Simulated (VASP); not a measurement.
# CdS (P6_3mc) in VASP: further runs

CdS is run at these levels: PBEsol, revPBE+D3(BJ), PBE+D3(BJ); tasks: single point.

All numbers are computed with VASP 6.6.1; they aren't measurements. Logs are shortened: lines on timing, memory, paths and dates and some standing lists are left out, and cuts for length are marked.

**Experimental background.**

From “Isotope dependence of band-gap energy”, 2008, arxiv:0807.2152, for a bulk crystal of CdS: band gap 2.5809 ± 0.0002 eV.

How close the calculation comes is told below.

## Step 1: The cell of the first run

The structure is hexagonal, space group P6_3mc (No. 186). Conventional cell: a = 4.123 Å, b = 4.123 Å, c = 6.712 Å, α = 90.00°, β = 90.00°, γ = 120.00°. Cd (site symmetry 3m) has 4 S at 2.52 Å within 3.3 Å. S (site symmetry 3m) has 4 Cd at 2.52 Å within 3.3 Å.

## Step 2: Single point, PBEsol

File INCAR:

```
SYSTEM = CdS
  ALGO = Normal
  EDIFF = 1E-6
  ENCUT = 520
  GGA = PS
  ISIF = 2
  ISMEAR = 0
  LASPH = .TRUE.
  LCHARG = .FALSE.
  LREAL = .FALSE.
  LWAVE = .FALSE.
  NBANDS = 26
  NELM = 100
  PREC = Accurate
  SIGMA = 0.01
```

File KPOINTS:

```
k-points
0
G
  12 12 4
  0 0 0
```

File POSCAR:

```
CdS
1.0
    4.1227144876      0.0000000000      0.0000000000
   -2.0613572438      3.5703754788      0.0000000000
    0.0000000000      0.0000000000      6.7121290863
Cd S
2 2
Direct
    0.3333333333      0.6666666667     -0.0005777800
    0.6666666667      0.3333333333      0.4994222200
    0.3333333333      0.6666666667      0.3755777800
    0.6666666667      0.3333333333      0.8755777800
```

Potentials or basis: VASP PAW PBE potentials, release 64 (Cd, S).

On the command line:

```bash
$ cat potpaw_PBE.64/Cd/POTCAR potpaw_PBE.64/S/POTCAR > POTCAR
$ mpirun -np 1 vasp_std > vasp.out
```

OUTCAR:

```text
SYSTEM = CdS
   EDIFF = 1E-6
   ENCUT = 520
   GGA = PS
   ISIF = 2
   ISMEAR = 0
   LASPH = .TRUE.
   LREAL = .FALSE.
   NELM = 100
   PREC = Accurate

 ion  position               nearest neighbor table
   1  0.333  0.667  0.999-   4 2.52   4 2.52   4 2.52   3 2.52
   2  0.667  0.333  0.499-   3 2.52   3 2.52   3 2.52   4 2.52
   3  0.333  0.667  0.376-   2 2.52   2 2.52   2 2.52   1 2.52
   4  0.667  0.333  0.876-   1 2.52   1 2.52   1 2.52   2 2.52

  LATTYP: Found a hexagonal cell.
 ALAT       =     4.1227144876
 C/A-ratio  =     1.6280848714

  Lattice vectors:

 A1 = (   4.1227144876,   0.0000000000,   0.0000000000)
 A2 = (  -2.0613572438,   3.5703754788,   0.0000000000)
 A3 = (   0.0000000000,   0.0000000000,   6.7121290863)

Analysis of symmetry for initial positions (statically):
=====================================================================
 Subroutine PRICEL returns:
 Original cell was already a primitive cell.

 Routine SETGRP: Setting up the symmetry group for a
 hexagonal supercell.

 Subroutine GETGRP returns: Found 12 space group operations
 (whereof  6 operations were pure point group operations)
 out of a pool of 24 trial point group operations.

The static configuration has the point symmetry C_3v.
 The point group associated with its full space group is C_6v.

Analysis of symmetry for dynamics (positions and initial velocities):
=====================================================================
 Subroutine PRICEL returns:
 Original cell was already a primitive cell.

 Routine SETGRP: Setting up the symmetry group for a
 hexagonal supercell.

 Subroutine GETGRP returns: Found 12 space group operations
 (whereof  6 operations were pure point group operations)
 out of a pool of 24 trial point group operations.

The dynamic configuration has the point symmetry C_3v.
 The point group associated with its full space group is C_6v.

 Subroutine INISYM returns: Found 12 space group operations
 (whereof  6 operations are pure point group operations),
 and found     1 'primitive' translations

----------------------------------------------------------------------------------------

                                     Primitive cell

  volume of cell :      98.8001

  direct lattice vectors                    reciprocal lattice vectors
     4.122714488  0.000000000  0.000000000     0.242558635  0.140041293  0.000000000
    -2.061357244  3.570375479  0.000000000     0.000000000  0.280082587  0.000000000
     0.000000000  0.000000000  6.712129086     0.000000000  0.000000000  0.148984024

  length of vectors
     4.122714488  4.122714488  6.712129086     0.280082587  0.280082587  0.148984024

  position of ions in fractional coordinates (direct lattice)
     0.333333333  0.666666667  0.999422220
     0.666666667  0.333333333  0.499422220
     0.333333333  0.666666667  0.375577780
     0.666666667  0.333333333  0.875577780

  ion indices of the primitive-cell ions
   primitive index   ion index
                 1           1
                 2           2
                 3           3
                 4           4

----------------------------------------------------------------------------------------

 KPOINTS: k-points

Automatic generation of k-mesh.
 Grid dimensions read from file:
 generate k-points for:   12   12    4

 Generating k-lattice:

  Cartesian coordinates                     Fractional coordinates (reciprocal lattice)
     0.020213220  0.011670108  0.000000000     0.083333333  0.000000000  0.000000000
     0.000000000  0.023340216  0.000000000     0.000000000  0.083333333  0.000000000
     0.000000000  0.000000000  0.037246006     0.000000000  0.000000000  0.250000000

  Length of vectors
     0.023340216  0.023340216  0.037246006

  Shift w.r.t. Gamma in fractional coordinates (k-lattice)
     0.000000000  0.000000000  0.000000000

 Subroutine IBZKPT returns following result:
 ===========================================

 Found     57 irreducible k-points:

 Following reciprocal coordinates:
            Coordinates               Weight
  0.000000  0.000000  0.000000      1.000000
  0.083333 -0.000000  0.000000      6.000000
  0.166667 -0.000000  0.000000      6.000000
  0.250000 -0.000000  0.000000      6.000000
  0.333333  0.000000  0.000000      6.000000
  0.416667 -0.000000  0.000000      6.000000
[... 16 lines left out ...]
  0.250000 -0.000000  0.250000     12.000000
  0.333333  0.000000  0.250000     12.000000
 [... further k-points ...]
   k-points           NKPTS =     57   k-points in BZ     NKDIM =     57   number of bands    NBANDS=     26
   number of dos      NEDOS =    301   number of ions     NIONS =      4
   total plane-waves  NPLWV =  51200
   dimension x,y,z NGX =    32 NGY =   32 NGZ =   50
   dimension x,y,z NGXF=    64 NGYF=   64 NGZF=  100
   ions per type =               2   2
   NGX,Y,Z   is equivalent  to a cutoff of  12.90, 12.90, 12.38 a.u.
   NGXF,Y,Z  is equivalent  to a cutoff of  25.81, 25.81, 24.77 a.u.
 SYSTEM =  CdS
   PREC   = accura    normal or accurate (medium, high low for compatibility)
   ISTART =      0    job   : 0-new  1-cont  2-samecut
   ICHARG =      2    charge: 1-file 2-atom 10-const
   ISPIN  =      1    spin polarized calculation?
   LNONCOLLINEAR =      F non collinear calculations
   LSORBIT =      F    spin-orbit coupling
   LASPH  =      T    aspherical Exc in radial PAW
   ENCUT  =  520.0 eV  38.22 Ry    6.18 a.u.   7.67  7.67 12.48*2*pi/ulx,y,z
   NELM   =    100;   NELMIN=  2; NELMDL= -5     # of ELM steps
   EDIFF  = 0.1E-05   stopping-criterion for ELM
   LREAL  =      F    real-space projection
   EDIFFG = 0.1E-04   stopping-criterion for IOM
   NSW    =      0    number of steps for IOM
   IBRION =     -1    ionic relax: 0-MD 1-quasi-New 2-CG
   NFREE  =      0    steps in history (QN), initial steepest desc. (CG)
   ISIF   =      2    stress and relaxation
   ISYM   =      2    0-nonsym 1-usesym 2-fastsym
   POTIM  = 0.5000    time-step for ionic-motion
   TEBEG  =    0.0;   TEEND  =   0.0 temperature during run
   PSTRESS=    0.0 pullay stress
   NELECT =      36.0000    total number of electrons
   NUPDOWN=      -1.0000    fix difference up-down
   EMIN   =  10.00;   EMAX   =-10.00  energy-range for DOS
   EFERMI =   0.00;   METHOD = LEGACY
   ISMEAR =     0;   SIGMA  =   0.01  broadening in eV -4-tet -1-fermi 0-gaus
   EFERMI_NEDOS =   21; number of points for ismear=-14 and -15
   IALGO  =     38    algorithm
   IMIX   =      4    mixing-type and parameters
     AMIX     =   0.40;   BMIX     =  1.00
     AMIX_MAG =   1.60;   BMIX_MAG =  1.00
  volume/ion in A,a.u.               =      24.70       166.68
  Fermi-wavevector in a.u.,A,eV,Ry     =   1.169293  2.209643 18.602498  1.367245
  Thomas-Fermi vector in A             =   2.305767
   LORBIT       =      0    0 simple, 1 ext, 2 COOP (PROOUT), +10 PAW based schemes
   GGA     = PS    functional components
   LHFCALC =     F    Hartree Fock is set to
   AEXX    =    0.0000 exact exchange contribution
   IVDW    =     0    specifies the selected vdW correction
   LEPSILON=     F    determine dielectric tensor
   LRPA    =     F    only Hartree local field effects (RPA)
 non-spin polarized calculation
 Gauss-broadening in eV      SIGMA  =   0.01
  energy-cutoff  :      520.00
  volume of cell :       98.80
 maximum number of plane-waves:      2694
 NGX is ok and might be reduce to    32
   NGX = 15   NGY = 15   NGZ = 25

 number of electron      35.9999995 magnetization

 Free energy of the ion-electron system (eV)
  ---------------------------------------------------
  ext. energy  EPLUGINS =         0.00000000
  ---------------------------------------------------
  free energy    TOTEN  =       -13.63278411 eV

  energy without entropy =      -13.63278411  energy(sigma->0) =      -13.63278411

 E-fermi :   1.3257     XC(G=0):  -9.3912

 val. band max:        1.2484536936   @ k =   0.0000   0.0000   0.0000
 cond. band min:       2.3444225425   @ k =   0.0000   0.0000   0.0000
 fundamental gap:      1.0959688488
 Fermi energy:         1.3257133894

 k-point     1 :       0.0000    0.0000    0.0000
  band No.  band energies     occupation
      1     -11.1680      2.00000
      2     -10.7181      2.00000
      3      -6.4789      2.00000
      4      -6.4692      2.00000
      5      -6.4692      2.00000
      6      -6.3824      2.00000
[... 18 lines left out ...]
     25       8.7553      0.00000
     26       8.8408      0.00000

 k-point     2 :       0.0833   -0.0000    0.0000
  band No.  band energies     occupation
      1     -11.1419      2.00000
      2     -10.7064      2.00000
      3      -6.4717      2.00000
      4      -6.4584      2.00000
      5      -6.4502      2.00000
      6      -6.3709      2.00000
[... 18 lines left out ...]
     25       8.7780      0.00000
     26       8.9109      0.00000

 k-point     3 :       0.1667   -0.0000    0.0000
  band No.  band energies     occupation
      1     -11.0692      2.00000
      2     -10.6756      2.00000
      3      -6.4462      2.00000
      4      -6.4306      2.00000
      5      -6.3989      2.00000
      6      -6.3338      2.00000
[... 18 lines left out ...]
     25       8.6851      0.00000
     26       9.3408      0.00000

 k-point     4 :       0.2500   -0.0000    0.0000
  band No.  band energies     occupation
      1     -10.9658      2.00000
      2     -10.6369      2.00000
      3      -6.4148      2.00000
      4      -6.3975      2.00000
      5      -6.3196      2.00000
      6      -6.2696      2.00000
[... 18 lines left out ...]
     25       9.1656      0.00000
     26       9.6276      0.00000

 k-point     5 :       0.3333    0.0000    0.0000
  band No.  band energies     occupation
      1     -10.8554      2.00000
      2     -10.6046      2.00000
      3      -6.3906      2.00000
      4      -6.3718      2.00000
      5      -6.2492      2.00000
      6      -6.2135      2.00000
[... 18 lines left out ...]
     25       9.4516      0.00000
     26      10.0243      0.00000

 k-point     6 :       0.4167   -0.0000    0.0000
  band No.  band energies     occupation
      1     -10.7658      2.00000
      2     -10.5895      2.00000
      3      -6.3784      2.00000
      4      -6.3580      2.00000
      5      -6.1963      2.00000
      6      -6.1740      2.00000
[... 427 lines left out ...]
 k-point    21 :       0.0833   -0.0000    0.2500
  band No.  band energies     occupation
      1     -11.0765      2.00000
      2     -10.7675      2.00000
      3      -6.4509      2.00000
      4      -6.4484      2.00000
      5      -6.4191      2.00000
      6      -6.3867      2.00000
[... 18 lines left out ...]
     25       8.6137      0.00000
     26       8.6806      0.00000

 k-point    22 :       0.1667   -0.0000    0.2500
  band No.  band energies     occupation
      1     -11.0090      2.00000
      2     -10.7297      2.00000
      3      -6.4266      2.00000
      4      -6.4178      2.00000
      5      -6.3796      2.00000
      6      -6.3441      2.00000
[... 18 lines left out ...]
     25       8.7899      0.00000
     26       9.0300      0.00000

 k-point    23 :       0.2500   -0.0000    0.2500
  band No.  band energies     occupation
      1     -10.9140      2.00000
      2     -10.6806      2.00000
      3      -6.4015      2.00000
      4      -6.3800      2.00000
      5      -6.3277      2.00000
      6      -6.2894      2.00000
[... 18 lines left out ...]
     25       8.9195      0.00000
     26       9.6219      0.00000

 k-point    24 :       0.3333    0.0000    0.2500
  band No.  band energies     occupation
      1     -10.8141      2.00000
      2     -10.6361      2.00000
      3      -6.3850      2.00000
      4      -6.3484      2.00000
      5      -6.2823      2.00000
      6      -6.2358      2.00000
[... 18 lines left out ...]
     25       9.0459      0.00000
     26      10.2693      0.00000

 [... further k-points ...]

------------------------ aborting loop because EDIFF is reached ----------------------------------------

  FORCE on cell =-STRESS in cart. coord.  units (eV):
  Direction    XX          YY          ZZ          XY          YZ          ZX
  --------------------------------------------------------------------------------------
  -------------------------------------------------------------------------------------
  Total        0.2460547      0.2460547      0.2676524      0.0000000      0.0000000     -0.0000000
  in kB        3.9901096      3.9901096      4.3403452      0.0000000      0.0000000     -0.0000000
  external PRESSURE =       4.1068548 kB  Pullay stress =       0.0000000 kB

 VOLUME and BASIS-vectors are now :
 -----------------------------------------------------------------------------
  energy-cutoff  :      520.00
  volume of cell :       98.80
      direct lattice vectors                 reciprocal lattice vectors
     4.122714488  0.000000000  0.000000000     0.242558635  0.140041293  0.000000000
    -2.061357244  3.570375479  0.000000000     0.000000000  0.280082587  0.000000000
     0.000000000  0.000000000  6.712129086     0.000000000  0.000000000  0.148984024

 POSITION                                       TOTAL-FORCE (eV/Angst)
 -----------------------------------------------------------------------------------
     -0.00000      2.38025      6.70825         0.000000     -0.000000     -0.007097
      2.06136      1.19013      3.35219        -0.000000      0.000000     -0.007097
     -0.00000      2.38025      2.52093         0.000000      0.000000      0.007097
      2.06136      1.19013      5.87699        -0.000000     -0.000000      0.007097
 -----------------------------------------------------------------------------------
    total drift:                               -0.000000     -0.000000     -0.000127

  FREE ENERGIE OF THE ION-ELECTRON SYSTEM (eV)
  ---------------------------------------------------
  free  energy   TOTEN  =       -13.6327841069 eV

  energy  without entropy=      -13.6327841069  energy(sigma->0) =      -13.63278411
```

Run time: 94 s. Hardware: 1 thread of Intel Xeon Platinum 8488C (Sapphire Rapids), shared host; peak memory 0.28 GiB.

Results:

```
Free energy            : -13.6328 eV
Pressure               : 0.4 GPa
Largest force          : 0.007 eV/Å
Band gap on the k mesh : 1.10 eV
```

Forces on the atoms (eV/Å):
```
Cd   0.000  0.000 -0.007
Cd   0.000  0.000 -0.007
S    0.000  0.000  0.007
S    0.000  0.000  0.007
```

Caveat: the PAW data sets were made with another functional, which shifts forces and pressure a little.

(Continued in part 2 of 2.)
